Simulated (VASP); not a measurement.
# CoH (Fm-3m) in VASP: further runs, part 7 of 9

VASP 6.6.1.

## 92. Equation of state, LDA, collinear spin, ferromagnetic start, 6.07 Å³/atom

Contents of INCAR:

```
SYSTEM = CoH
  PREC = Normal
  ENCUT = 520
  EDIFF = 1E-6
  ISMEAR = 0
  SIGMA = 0.05
  LREAL = .False.
  LASPH = .True.
  NELM = 100
  ALGO = Normal
  ISIF = 2
  LWAVE = .False.
  LCHARG = .False.
  ISPIN = 2
  MAGMOM = 2 0
  LORBIT = 11
  LMAXMIX = 4
  GGA = CA
  ADDGRID = .False.
```

Contents of KPOINTS:

```
regular mesh
0
Gamma
  7 7 7
  0 0 0
```

Contents of POSCAR:

```
CoH
1.0
    0.0000000000      1.8243446623      1.8243446623
    1.8243446623      0.0000000000      1.8243446623
    1.8243446623      1.8243446623      0.0000000000
Co H
1 1
Direct
    0.0000000000      0.0000000000      0.0000000000
    0.5000000000      0.5000000000      0.5000000000
```

Launch:

```bash
> cat potpaw_LDA.64/Co/POTCAR potpaw_LDA.64/H_s/POTCAR > POTCAR
> mpirun -np 1 vasp_std > vasp.out
```

It took 2.9 s on 1 thread of Intel Xeon 6975P-C (Granite Rapids), shared host; peak memory 0.11 GiB.

The run converged, but some of its settings lie outside the range that counts as converged, so its numbers aren't taken as properties of the crystal.

Results:

```
Free energy                                           : -11.8412 eV
Pressure                                              : -6.9 GPa
Band gap on the k mesh                                : none (metal or under the smearing width)
Net moment                                            : 1.16 μB per cell
Site moments                                          : Co +1.18; H -0.01 μB
Valence electrons inside the program's atomic spheres : Co 8.46; H 0.79
```

Caveat: the k mesh is coarse (spacing up to 0.43 Å⁻¹), so the values aren't converged.

## 93. Equation of state, LDA, collinear spin, ferromagnetic start, 6.45 Å³/atom

INCAR is that of step 92.

KPOINTS is that of step 92.

Contents of POSCAR:

```
CoH
1.0
    0.0000000000      1.8612100424      1.8612100424
    1.8612100424      0.0000000000      1.8612100424
    1.8612100424      1.8612100424      0.0000000000
Co H
1 1
Direct
    0.0000000000      0.0000000000      0.0000000000
    0.5000000000      0.5000000000      0.5000000000
```

Potentials or basis: VASP PAW LDA potentials, release 64 (Co, H_s).

Launch:

```bash
> cat potpaw_LDA.64/Co/POTCAR potpaw_LDA.64/H_s/POTCAR > POTCAR
> mpirun -np 1 vasp_std > vasp.out
```

Wall time 2.8 s (1 thread of Intel Xeon 6975P-C (Granite Rapids), shared host); peak memory 0.11 GiB.

The run converged, but some of its settings lie outside the range that counts as converged, so its numbers aren't taken as properties of the crystal.

Results:

* Free energy: -11.7783 eV
* Pressure: -19.3 GPa
* Band gap on the k mesh: none (metal or under the smearing width)
* Net moment: 1.16 μB per cell
* Site moments: Co +1.18; H -0.01 μB
* Valence electrons inside the program's atomic spheres: Co 8.34; H 0.76

Caveat: the k mesh is coarse (spacing up to 0.42 Å⁻¹), so the values aren't converged.

## 94. Equation of state, LDA, collinear spin, ferromagnetic start, 6.07 Å³/atom

INCAR, as its differences from that of step 93:

```diff
@@ -1,3 +1,3 @@
 SYSTEM = CoH
-  PREC = Normal
+  PREC = Accurate
   ENCUT = 520
@@ -6,3 +6,3 @@
   SIGMA = 0.05
-  LREAL = .False.
+  LREAL = Auto
   LASPH = .True.
```

KPOINTS is that of step 93.

Contents of POSCAR:

```
CoH
1.0
    0.0000000000      1.8243446623      1.8243446623
    1.8243446623      0.0000000000      1.8243446623
    1.8243446623      1.8243446623      0.0000000000
Co H
1 1
Direct
    0.0000000000      0.0000000000      0.0000000000
    0.5000000000      0.5000000000      0.5000000000
```

Launch:

```bash
> cat potpaw_LDA.64/Co/POTCAR potpaw_LDA.64/H_s/POTCAR > POTCAR
> mpirun -np 1 vasp_std > vasp.out
```

It took 8.9 s on 1 thread of Intel Xeon 6975P-C (Granite Rapids), shared host; peak memory 0.13 GiB.

These settings aren't checked as converged: the numbers below hold their error.

What came out:

```yaml
Free_energy: -11.8411 eV
Pressure: -6.9 GPa
Band_gap_on_the_k_mesh: none (metal or under the smearing width)
Net_moment: 1.16 μB per cell
Site_moments: Co +1.18; H -0.01 μB
Valence_electrons_inside_the_program's_atomic_spheres: Co 8.46; H 0.79
```

Caveat: the k mesh is coarse (spacing up to 0.43 Å⁻¹), so the values aren't converged.

## 95. Equation of state, LDA, collinear spin, ferromagnetic start, 6.45 Å³/atom

INCAR is that of step 94.

KPOINTS is that of step 94.

Contents of POSCAR:

```
CoH
1.0
    0.0000000000      1.8612100424      1.8612100424
    1.8612100424      0.0000000000      1.8612100424
    1.8612100424      1.8612100424      0.0000000000
Co H
1 1
Direct
    0.0000000000      0.0000000000      0.0000000000
    0.5000000000      0.5000000000      0.5000000000
```

Launch:

```bash
> cat potpaw_LDA.64/Co/POTCAR potpaw_LDA.64/H_s/POTCAR > POTCAR
> mpirun -np 1 vasp_std > vasp.out
```

Run time: 7.5 s. Hardware: 1 thread of Intel Xeon 6975P-C (Granite Rapids), shared host; peak memory 0.13 GiB.

These settings aren't checked as converged: the numbers below hold their error.

What came out:

```yaml
Free_energy: -11.7782 eV
Pressure: -19.4 GPa
Band_gap_on_the_k_mesh: none (metal or under the smearing width)
Net_moment: 1.16 μB per cell
Site_moments: Co +1.18; H -0.01 μB
Valence_electrons_inside_the_program's_atomic_spheres: Co 8.34; H 0.76
```

Caveat: the k mesh is coarse (spacing up to 0.42 Å⁻¹), so the values aren't converged.

## 96. Equation of state, LDA, collinear spin, ferromagnetic start, 6.07 Å³/atom

INCAR, as its differences from that of step 95:

```diff
@@ -3,6 +3,6 @@
   ENCUT = 520
-  EDIFF = 1E-6
+  EDIFF = 1E-4
   ISMEAR = 0
   SIGMA = 0.05
-  LREAL = Auto
+  LREAL = .False.
   LASPH = .True.
```

KPOINTS is that of step 95.

Contents of POSCAR:

```
CoH
1.0
    0.0000000000      1.8243446623      1.8243446623
    1.8243446623      0.0000000000      1.8243446623
    1.8243446623      1.8243446623      0.0000000000
Co H
1 1
Direct
    0.0000000000      0.0000000000      0.0000000000
    0.5000000000      0.5000000000      0.5000000000
```

Potentials or basis: VASP PAW LDA potentials, release 64 (Co, H_s).

Launch:

```bash
> cat potpaw_LDA.64/Co/POTCAR potpaw_LDA.64/H_s/POTCAR > POTCAR
> mpirun -np 1 vasp_std > vasp.out
```

It took 3.9 s on 1 thread of Intel Xeon 6975P-C (Granite Rapids), shared host; peak memory 0.12 GiB.

These settings aren't checked as converged: the numbers below hold their error.

Results:

```yaml
Free_energy: -11.8412 eV
Pressure: -7.0 GPa
Band_gap_on_the_k_mesh: none (metal or under the smearing width)
Net_moment: 1.16 μB per cell
Site_moments: Co +1.18; H -0.01 μB
Valence_electrons_inside_the_program's_atomic_spheres: Co 8.46; H 0.79
```

Caveat: the k mesh is coarse (spacing up to 0.43 Å⁻¹), so the values aren't converged.

## 97. Equation of state, LDA, collinear spin, ferromagnetic start, 6.45 Å³/atom

INCAR is that of step 96.

KPOINTS is that of step 96.

Contents of POSCAR:

```
CoH
1.0
    0.0000000000      1.8612100424      1.8612100424
    1.8612100424      0.0000000000      1.8612100424
    1.8612100424      1.8612100424      0.0000000000
Co H
1 1
Direct
    0.0000000000      0.0000000000      0.0000000000
    0.5000000000      0.5000000000      0.5000000000
```

Launch:

```bash
> cat potpaw_LDA.64/Co/POTCAR potpaw_LDA.64/H_s/POTCAR > POTCAR
> mpirun -np 1 vasp_std > vasp.out
```

Wall time 3.5 s (1 thread of Intel Xeon 6975P-C (Granite Rapids), shared host); peak memory 0.11 GiB.

The run converged, but some of its settings lie outside the range that counts as converged, so its numbers aren't taken as properties of the crystal.

What came out:

| Property | Result |
| --- | --- |
| Free energy | -11.7783 eV |
| Pressure | -19.8 GPa |
| Band gap on the k mesh | none (metal or under the smearing width) |
| Net moment | 1.17 μB per cell |
| Site moments | Co +1.18; H -0.01 μB |
| Valence electrons inside the program's atomic spheres | Co 8.34; H 0.76 |

Caveat: the k mesh is coarse (spacing up to 0.42 Å⁻¹), so the values aren't converged.

## 98. Equation of state, LDA, collinear spin, ferromagnetic start, 6.07 Å³/atom

INCAR, as its differences from that of step 97:

```diff
@@ -2,4 +2,4 @@
   PREC = Accurate
-  ENCUT = 520
-  EDIFF = 1E-4
+  ENCUT = 650
+  EDIFF = 1E-6
   ISMEAR = 0
```

KPOINTS is that of step 97.

Contents of POSCAR:

```
CoH
1.0
    0.0000000000      1.8243446623      1.8243446623
    1.8243446623      0.0000000000      1.8243446623
    1.8243446623      1.8243446623      0.0000000000
Co H
1 1
Direct
    0.0000000000      0.0000000000      0.0000000000
    0.5000000000      0.5000000000      0.5000000000
```

Launch:

```bash
> cat potpaw_LDA.64/Co/POTCAR potpaw_LDA.64/H_s/POTCAR > POTCAR
> mpirun -np 1 vasp_std > vasp.out
```

It took 3.9 s on 1 thread of Intel Xeon 6975P-C (Granite Rapids), shared host; peak memory 0.13 GiB.

These settings aren't checked as converged: the numbers below hold their error.

Results:

```
Free energy                                           : -11.8411 eV
Pressure                                              : -6.9 GPa
Band gap on the k mesh                                : none (metal or under the smearing width)
Net moment                                            : 1.16 μB per cell
Site moments                                          : Co +1.18; H -0.01 μB
Valence electrons inside the program's atomic spheres : Co 8.46; H 0.79
```

Caveat: the k mesh is coarse (spacing up to 0.43 Å⁻¹), so the values aren't converged.

## 99. Equation of state, LDA, collinear spin, ferromagnetic start, 6.45 Å³/atom

INCAR is that of step 98.

KPOINTS is that of step 98.

Contents of POSCAR:

```
CoH
1.0
    0.0000000000      1.8612100424      1.8612100424
    1.8612100424      0.0000000000      1.8612100424
    1.8612100424      1.8612100424      0.0000000000
Co H
1 1
Direct
    0.0000000000      0.0000000000      0.0000000000
    0.5000000000      0.5000000000      0.5000000000
```

Potentials or basis: VASP PAW LDA potentials, release 64 (Co, H_s).

Launch:

```bash
> cat potpaw_LDA.64/Co/POTCAR potpaw_LDA.64/H_s/POTCAR > POTCAR
> mpirun -np 1 vasp_std > vasp.out
```

Run time: 5.9 s. Hardware: 1 thread of Intel Xeon 6975P-C (Granite Rapids), shared host; peak memory 0.13 GiB.

These settings aren't checked as converged: the numbers below hold their error.

What came out:

| Property | Result |
| --- | --- |
| Free energy | -11.7782 eV |
| Pressure | -19.4 GPa |
| Band gap on the k mesh | none (metal or under the smearing width) |
| Net moment | 1.16 μB per cell |
| Site moments | Co +1.18; H -0.01 μB |
| Valence electrons inside the program's atomic spheres | Co 8.34; H 0.76 |

Caveat: the k mesh is coarse (spacing up to 0.42 Å⁻¹), so the values aren't converged.

## 100. Equation of state, LDA, collinear spin, ferromagnetic start, 6.07 Å³/atom

INCAR, as its differences from that of step 99:

```diff
@@ -2,3 +2,3 @@
   PREC = Accurate
-  ENCUT = 650
+  ENCUT = 460
   EDIFF = 1E-6
```

Contents of KPOINTS:

```
regular mesh
0
Gamma
  9 9 9
  0 0 0
```

Contents of POSCAR:

```
CoH
1.0
    0.0000000000      1.8243446623      1.8243446623
    1.8243446623      0.0000000000      1.8243446623
    1.8243446623      1.8243446623      0.0000000000
Co H
1 1
Direct
    0.0000000000      0.0000000000      0.0000000000
    0.5000000000      0.5000000000      0.5000000000
```

Launch:

```bash
> cat potpaw_LDA.64/Co/POTCAR potpaw_LDA.64/H_s/POTCAR > POTCAR
> mpirun -np 1 vasp_std > vasp.out
```

Wall time 5.6 s (1 thread of Intel Xeon 6975P-C (Granite Rapids), shared host); peak memory 0.12 GiB.

These settings aren't checked as converged: the numbers below hold their error.

What came out:

```
Free energy                                           : -11.8235 eV
Pressure                                              : -7.4 GPa
Band gap on the k mesh                                : none (metal or under the smearing width)
Net moment                                            : 1.08 μB per cell
Site moments                                          : Co +1.09; H -0.01 μB
Valence electrons inside the program's atomic spheres : Co 8.46; H 0.79
```

## 101. Equation of state, LDA, collinear spin, ferromagnetic start, 6.45 Å³/atom

INCAR is that of step 100.

KPOINTS is that of step 100.

Contents of POSCAR:

```
CoH
1.0
    0.0000000000      1.8612100424      1.8612100424
    1.8612100424      0.0000000000      1.8612100424
    1.8612100424      1.8612100424      0.0000000000
Co H
1 1
Direct
    0.0000000000      0.0000000000      0.0000000000
    0.5000000000      0.5000000000      0.5000000000
```

Launch:

```bash
> cat potpaw_LDA.64/Co/POTCAR potpaw_LDA.64/H_s/POTCAR > POTCAR
> mpirun -np 1 vasp_std > vasp.out
```

Run time: 6.3 s. Hardware: 1 thread of Intel Xeon 6975P-C (Granite Rapids), shared host; peak memory 0.12 GiB.

These settings aren't checked as converged: the numbers below hold their error.

Results:

| Quantity | Value |
| --- | --- |
| Free energy | -11.7588 eV |
| Pressure | -19.8 GPa |
| Band gap on the k mesh | none (metal or under the smearing width) |
| Net moment | 1.08 μB per cell |
| Site moments | Co +1.10; H -0.02 μB |
| Valence electrons inside the program's atomic spheres | Co 8.34; H 0.76 |

## 102. Equation of state, LDA, collinear spin, ferromagnetic start, 6.07 Å³/atom

INCAR, as its differences from that of step 101:

```diff
@@ -2,3 +2,3 @@
   PREC = Accurate
-  ENCUT = 460
+  ENCUT = 520
   EDIFF = 1E-6
```

KPOINTS is that of step 101.

Contents of POSCAR:

```
CoH
1.0
    0.0000000000      1.8243446623      1.8243446623
    1.8243446623      0.0000000000      1.8243446623
    1.8243446623      1.8243446623      0.0000000000
Co H
1 1
Direct
    0.0000000000      0.0000000000      0.0000000000
    0.5000000000      0.5000000000      0.5000000000
```

Potentials or basis: VASP PAW LDA potentials, release 64 (Co, H_s).

Launch:

```bash
> cat potpaw_LDA.64/Co/POTCAR potpaw_LDA.64/H_s/POTCAR > POTCAR
> mpirun -np 1 vasp_std > vasp.out
```

Wall time 7 s (1 thread of Intel Xeon 6975P-C (Granite Rapids), shared host); peak memory 0.12 GiB.

The run converged, but some of its settings lie outside the range that counts as converged, so its numbers aren't taken as properties of the crystal.

What came out:

- Free energy: -11.8237 eV
- Pressure: -7.3 GPa
- Band gap on the k mesh: none (metal or under the smearing width)
- Net moment: 1.08 μB per cell
- Site moments: Co +1.09; H -0.01 μB
- Valence electrons inside the program's atomic spheres: Co 8.46; H 0.79

## 103. Equation of state, LDA, collinear spin, ferromagnetic start, 6.45 Å³/atom

INCAR is that of step 102.

KPOINTS is that of step 102.

Contents of POSCAR:

```
CoH
1.0
    0.0000000000      1.8612100424      1.8612100424
    1.8612100424      0.0000000000      1.8612100424
    1.8612100424      1.8612100424      0.0000000000
Co H
1 1
Direct
    0.0000000000      0.0000000000      0.0000000000
    0.5000000000      0.5000000000      0.5000000000
```

Launch:

```bash
> cat potpaw_LDA.64/Co/POTCAR potpaw_LDA.64/H_s/POTCAR > POTCAR
> mpirun -np 1 vasp_std > vasp.out
```

It took 5.4 s on 1 thread of Intel Xeon 6975P-C (Granite Rapids), shared host; peak memory 0.12 GiB.

These settings aren't checked as converged: the numbers below hold their error.

What came out:

* Free energy: -11.7589 eV
* Pressure: -19.7 GPa
* Band gap on the k mesh: none (metal or under the smearing width)
* Net moment: 1.08 μB per cell
* Site moments: Co +1.10; H -0.02 μB
* Valence electrons inside the program's atomic spheres: Co 8.34; H 0.76

(Part 7 of 9 ends here.)
